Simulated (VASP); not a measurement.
# BPO4: NMR shieldings, part 3 of 3

Wanted: the shieldings and field gradients at the nuclei of BPO4. The cell has space group P3_121. The start is a cell from a database of measured crystal structures.

VASP 6.6.1, plane waves and PAW; the level of theory is named at each step.

So far. Step 2 (Ground state): The cell has a gap of 7.26 eV on this mesh. Forces of up to 0.82 eV/Å remain in these settings, with PBE data sets under LDA.

## (3) Shielding tensors (continued)

Level of this step: chemical shifts by linear response (GIPAW), LDA; plane waves and PAW (P, O, B) (VASP).

OUTCAR, selected parts (step 3):

```text
 Found      8 irreducible k-points:

   k-points           NKPTS =      8   k-points in BZ     NKDIM =      8   number of bands    NBANDS=     66

   NELECT =      96.0000    total number of electrons

  Total       -1.0798101     -1.0798101     -2.7587064      0.0000000     -0.0000000      0.0000000
  in kB      -10.1420342    -10.1420342    -25.9109391      0.0000000     -0.0000000      0.0000000
  external PRESSURE =     -15.3983359 kB  Pullay stress =       0.0000000 kB

 POSITION                                       TOTAL-FORCE (eV/Angst)
 -----------------------------------------------------------------------------------
      1.19564      2.07090      4.95000        -0.188081     -0.325767     -0.000000
     -1.03461      1.79200      1.65000        -0.188081      0.325767     -0.000000
      2.06923      0.00000      8.25000         0.376163      0.000000     -0.000000
      0.71725      3.33987      9.38949        -0.032511      0.010124     -0.075796
     -1.02079      2.81413      2.78949         0.007488     -0.033218     -0.075796
      0.30354      1.57182      6.08949         0.025023      0.023094     -0.075796
      2.53379      2.29109      0.51051         0.025023     -0.023094      0.075796
      2.94750      0.52304      7.11051        -0.032511     -0.010124      0.075796
      1.20946      1.04878      3.81051         0.007488      0.033218      0.075796
      0.69762      3.38700      4.39504        -0.286012      0.351737     -0.383766
     -1.05179      2.77357      7.69504        -0.161608     -0.423562     -0.383766
      0.35416      1.56525      1.09504         0.447619      0.071825     -0.383766
      2.58441      2.29766      5.50496         0.447619     -0.071825      0.383766
      2.92787      0.47591      2.20496        -0.286012     -0.351737      0.383766
      1.17846      1.08934      8.80496        -0.161608      0.423562      0.383766
      1.19586      2.07129      0.00000        -0.104420     -0.180861     -0.000000
     -1.03439      1.79162      6.60000        -0.104420      0.180861     -0.000000
      2.06878      0.00000      3.30000         0.208840      0.000000     -0.000000
 -----------------------------------------------------------------------------------
    total drift:                               -0.000004     -0.000007      0.000000

 Electric field gradients after diagonalization (V/A^2)
 (convention: |V_zz| > |V_xx| > |V_yy|)
----------------------------------------------------------------------
 ion       V_xx      V_yy      V_zz     asymmetry (V_yy - V_xx)/ V_zz
----------------------------------------------------------------------
   1      14.633     0.763   -15.396       0.901
   2      14.633     0.763   -15.397       0.901
   3      14.633     0.763   -15.397       0.901
   4     -77.946   -43.517   121.463       0.283
   5     -77.946   -43.518   121.464       0.283
   6     -77.945   -43.518   121.463       0.283
   7     -77.946   -43.517   121.463       0.283
   8     -77.946   -43.518   121.464       0.283
   9     -77.945   -43.518   121.463       0.283
  10     -76.985   -43.500   120.485       0.278
  11     -76.985   -43.503   120.487       0.278
  12     -76.983   -43.503   120.485       0.278
  13     -76.985   -43.500   120.485       0.278
  14     -76.985   -43.503   120.487       0.278
  15     -76.983   -43.503   120.485       0.278
  16       1.439     0.937    -2.376       0.211
  17       1.439     0.936    -2.376       0.212
  18       1.439     0.936    -2.376       0.212
----------------------------------------------------------------------

  ORBITAL MAGNETIC SUSCEPTIBILITY, excluding core contribution
 -------------------------------------------------------------
  Approximate magnetic susceptibility, pGv (10^-6 cm^3/mole)
     1       -110.286172          0.000000          0.000000
     2          0.000000       -110.283418         -0.021847
     3          0.000000          0.170305       -111.929643
 -------------------------------------------------------------
  Approximate magnetic susceptibility, vGv (10^-6 cm^3/mole)
     1       -104.615386          0.000000          0.000000
     2          0.000000       -104.612433          0.004558
     3          0.000000          0.018127       -106.301861

  CSA tensor (J. Mason, Solid State Nucl. Magn. Reson. 2, 285 (1993))
  for chemical shielding  (including the isotropic core contribution)

  BDIR labels direction of applied magnetic field (i.e. B0)
  For BDIR==1, B0 along x-axis, etc.
  Induced field listed along cartesian directions for each BDIR
 ------------------------------------------------------------------------------------------
                 EXCLUDING G=0 CONTRIBUTION              INCLUDING G=0 CONTRIBUTION
 ------------------------------------------------------------------------------------------
  ion  BDIR            X           Y           Z                X           Y           Z
          (   iso_shield        span        skew ) (   iso_shield        span        skew )
 ------------------------------------------------------------------------------------------
    1     1     320.7764      7.5429    -15.5359         330.3883      7.5429    -15.5359
          2       7.5414    329.4853      8.9698           7.5414    339.0970      8.9716
          3      30.1755    -17.4221    310.1660          30.1755    -17.4360    319.9119
          (     320.1426     29.5583     -0.2196 ) (     329.7991     29.4709     -0.2205 )

    2     1     320.7764     -7.5429     15.5359         330.3883     -7.5429     15.5359
          2      -7.5414    329.4853      8.9698          -7.5414    339.0970      8.9716
          3     -30.1755    -17.4221    310.1660         -30.1755    -17.4360    319.9119
          (     320.1426     29.5583     -0.2196 ) (     329.7991     29.4709     -0.2205 )

    3     1     333.8385      0.0000      0.0000         343.4504      0.0000      0.0000
          2       0.0000    316.4207    -17.9390           0.0000    326.0324    -17.9373
          3       0.0000     34.8436    310.1654           0.0000     34.8297    319.9114
          (     320.1415     29.5578     -0.2196 ) (     329.7981     29.4621     -0.2197 )

    4     1     146.2059    -14.9602     19.1237         155.8178    -14.9602     19.1237
          2      -7.9452    134.7053    -12.1694          -7.9452    144.3170    -12.1676
          3      21.3548    -16.1612    169.5125          21.3548    -16.1751    179.2584
          (     150.1412     59.8502      0.7331 ) (     159.7978     59.9416      0.7321 )

    5     1     127.6634     -2.7600      0.9769         137.2753     -2.7600      0.9769
          2       4.2538    153.2481     22.6461           4.2538    162.8598     22.6479
          3       3.3193     26.5743    169.5139           3.3193     26.5604    179.2599
          (     150.1418     59.8495      0.7332 ) (     159.7983     59.9310      0.7319 )

    6     1     147.4975      7.1987    -20.1011         157.1094      7.1987    -20.1011
          2      14.2133    133.4128    -10.4771          14.2133    143.0245    -10.4753
          3     -24.6733    -10.4137    169.5133         -24.6733    -10.4276    179.2593
          (     150.1412     59.8504      0.7331 ) (     159.7977     59.9396      0.7322 )

    7     1     147.4975     -7.1987     20.1011         157.1094     -7.1987     20.1011
          2     -14.2133    133.4128    -10.4771         -14.2133    143.0245    -10.4753
          3      24.6733    -10.4137    169.5133          24.6733    -10.4276    179.2593
          (     150.1412     59.8504      0.7331 ) (     159.7977     59.9396      0.7322 )

    8     1     146.2059     14.9602    -19.1237         155.8178     14.9602    -19.1237
          2       7.9452    134.7053    -12.1694           7.9452    144.3170    -12.1676
          3     -21.3548    -16.1612    169.5125         -21.3548    -16.1751    179.2584
          (     150.1412     59.8502      0.7331 ) (     159.7978     59.9416      0.7321 )

    9     1     127.6634      2.7600     -0.9769         137.2753      2.7600     -0.9769
          2      -4.2538    153.2481     22.6461          -4.2538    162.8598     22.6479
          3      -3.3193     26.5743    169.5139          -3.3193     26.5604    179.2599
          (     150.1418     59.8495      0.7332 ) (     159.7983     59.9310      0.7319 )

   10     1     136.5477    -14.5233      3.5516         146.1596    -14.5233      3.5516
          2     -14.5837    182.0889    -22.1425         -14.5837    191.7006    -22.1407
          3       3.6817    -17.7054    148.3053           3.6817    -17.7193    158.0512
          (     155.6473     63.2350      0.7372 ) (     165.3038     63.2544      0.7342 )

   11     1     158.1014     27.0279     17.4003         167.7133     27.0279     17.4003
          2      26.9674    160.5349     14.1460          26.9674    170.1466     14.1478
          3      13.4936     12.0402    148.3047          13.4936     12.0263    158.0506
          (     155.6470     63.2367      0.7372 ) (     165.3035     63.2495      0.7339 )

   12     1     183.3057    -12.4140    -20.9508         192.9176    -12.4140    -20.9508
          2     -12.4739    135.3308      7.9950         -12.4739    144.9425      7.9968
          3     -17.1739      5.6659    148.3059         -17.1739      5.6520    158.0518
          (     155.6475     63.2330      0.7372 ) (     165.3040     63.2438      0.7343 )

   13     1     183.3057     12.4140     20.9508         192.9176     12.4140     20.9508
          2      12.4739    135.3308      7.9950          12.4739    144.9425      7.9968
          3      17.1739      5.6659    148.3059          17.1739      5.6520    158.0518
          (     155.6475     63.2330      0.7372 ) (     165.3040     63.2438      0.7343 )

   14     1     136.5477     14.5233     -3.5516         146.1596     14.5233     -3.5516
          2      14.5837    182.0889    -22.1425          14.5837    191.7006    -22.1407
          3      -3.6817    -17.7054    148.3053          -3.6817    -17.7193    158.0512
          (     155.6473     63.2350      0.7372 ) (     165.3038     63.2544      0.7342 )

   15     1     158.1014    -27.0279    -17.4003         167.7133    -27.0279    -17.4003
          2     -26.9674    160.5349     14.1460         -26.9674    170.1466     14.1478
          3     -13.4936     12.0402    148.3047         -13.4936     12.0263    158.0506
          (     155.6470     63.2367      0.7372 ) (     165.3035     63.2495      0.7339 )

   16     1      89.0279      0.0604     -2.4374          98.6398      0.0604     -2.4374
          2       0.0602     89.0975      1.4072           0.0602     98.7092      1.4090
          3       3.2512     -1.8771     86.7426           3.2512     -1.8910     96.4886
          (      88.2893      2.4838     -0.9637 ) (      97.9458      2.3564     -0.9675 )

   17     1      89.0279     -0.0604      2.4374          98.6398     -0.0604      2.4374
          2      -0.0602     89.0975      1.4072          -0.0602     98.7092      1.4090
          3      -3.2512     -1.8771     86.7426          -3.2512     -1.8910     96.4886
          (      88.2893      2.4838     -0.9637 ) (      97.9458      2.3564     -0.9675 )

   18     1      89.1322      0.0000      0.0000          98.7441      0.0000      0.0000
          2       0.0000     88.9929     -2.8146           0.0000     98.6046     -2.8128
          3       0.0000      3.7539     86.7425           0.0000      3.7401     96.4885
          (      88.2892      2.4837     -0.9636 ) (      97.9457      2.3527     -0.9640 )
 ------------------------------------------------------------------------------------------

[... 7 parts as in an earlier step ...]

[... 2 further parts left out ...]
```

The atoms bear forces, and field gradients depend strongly on their positions.

Numbers from this step:

- free energy (TOTEN): -152.0569 eV
- Fermi energy: 2.014 eV
- pressure: -1.540 GPa
- gap on the k-mesh: 7.267 eV
- least direct gap on the k-mesh: 7.359 eV

Valence and core; the G = 0 term is that of a spherical sample. NMR shielding, by row:

| atom | isotropic shielding (ppm) | span (ppm) | skew | isotropic shielding without the G = 0 term (ppm) |
| --- | --- | --- | --- | --- |
| P1 | 329.8 | 29.47 | -0.2205 | 320.1 |
| P2 | 329.8 | 29.47 | -0.2205 | 320.1 |
| P3 | 329.8 | 29.46 | -0.2197 | 320.1 |
| O4 | 159.8 | 59.94 | 0.7321 | 150.1 |
| O5 | 159.8 | 59.93 | 0.7319 | 150.1 |
| O6 | 159.8 | 59.94 | 0.7322 | 150.1 |
| O7 | 159.8 | 59.94 | 0.7322 | 150.1 |
| O8 | 159.8 | 59.94 | 0.7321 | 150.1 |
| O9 | 159.8 | 59.93 | 0.7319 | 150.1 |
| O10 | 165.3 | 63.25 | 0.7342 | 155.6 |
| O11 | 165.3 | 63.25 | 0.7339 | 155.6 |
| O12 | 165.3 | 63.24 | 0.7343 | 155.6 |
| O13 | 165.3 | 63.24 | 0.7343 | 155.6 |
| O14 | 165.3 | 63.25 | 0.7342 | 155.6 |
| O15 | 165.3 | 63.25 | 0.7339 | 155.6 |
| B16 | 97.95 | 2.356 | -0.9675 | 88.29 |
| B17 | 97.95 | 2.356 | -0.9675 | 88.29 |
| B18 | 97.95 | 2.353 | -0.964 | 88.29 |

Ordered as |Vzz| ≥ |Vxx| ≥ |Vyy|, the program's way. Electric field gradients, by row:

| atom | Vxx (V/Å²) | Vyy (V/Å²) | Vzz (V/Å²) | asymmetry |
| --- | --- | --- | --- | --- |
| P1 | 14.63 | 0.763 | -15.4 | 0.901 |
| P2 | 14.63 | 0.763 | -15.4 | 0.901 |
| P3 | 14.63 | 0.763 | -15.4 | 0.901 |
| O4 | -77.95 | -43.52 | 121.5 | 0.283 |
| O5 | -77.95 | -43.52 | 121.5 | 0.283 |
| O6 | -77.94 | -43.52 | 121.5 | 0.283 |
| O7 | -77.95 | -43.52 | 121.5 | 0.283 |
| O8 | -77.95 | -43.52 | 121.5 | 0.283 |
| O9 | -77.94 | -43.52 | 121.5 | 0.283 |
| O10 | -76.98 | -43.5 | 120.5 | 0.278 |
| O11 | -76.98 | -43.5 | 120.5 | 0.278 |
| O12 | -76.98 | -43.5 | 120.5 | 0.278 |
| O13 | -76.98 | -43.5 | 120.5 | 0.278 |
| O14 | -76.98 | -43.5 | 120.5 | 0.278 |
| O15 | -76.98 | -43.5 | 120.5 | 0.278 |
| B16 | 1.439 | 0.937 | -2.376 | 0.211 |
| B17 | 1.439 | 0.936 | -2.376 | 0.212 |
| B18 | 1.439 | 0.936 | -2.376 | 0.212 |

## (4) Outcome

```json
{
  "P, isotropic shielding": "329.8 ppm",
  "O, isotropic shielding": "159.8, 165.3 ppm",
  "B, isotropic shielding": "97.9 ppm"
}
```

What this shows: At LDA the isotropic shieldings are P 329.8 ppm; O 159.8, 165.3 ppm; B 97.9 ppm. The widest tensor is that of O10, with a span (largest less smallest principal value) of 63.3 ppm. The largest field gradient is Vzz = 121 V/Å² at O5. Shifts were not obtained, since a shift is the shielding of a reference compound, computed alike, less these values; differences between sites of one element need no reference, and the more shielded site has the lower shift. The G = 0 term is the part set by the sample's shape, taken here for a sphere. No finer mesh was run, so convergence in it isn't shown. The cell has space group P3_121. The atoms weren't relaxed and carry forces of up to 0.59 eV/Å at LDA in the first shielding run, so the numbers belong to the given coordinates, and a relaxation would change them.

Run times and hardware (VASP, LDA, BPO4, 18 atoms, cutoff 520 eV), all on 8 MPI ranks of Intel Xeon Platinum 8259CL at 2.50GHz (Skylake/Cascade Lake), shared host:

| run | k-mesh | wall time |
| --- | --- | --- |
| SCF | 5×5×2 | 41 s |
| NMR shieldings and field gradients | 4×4×2 | 26 min |

[Lines on the potential files, build, host, timing and source positions are cut from VASP's logs without a mark.]

[Logs are printed without paths, hosts, clocks, repeated set-up lines and the standing remarks that a program may print on its own settings, such as how far it seeks lower states.]

[Hosts, paths, dates, database ids (printed as entryN), source tags and the programs' standing remarks are cut or masked in the printed files.]
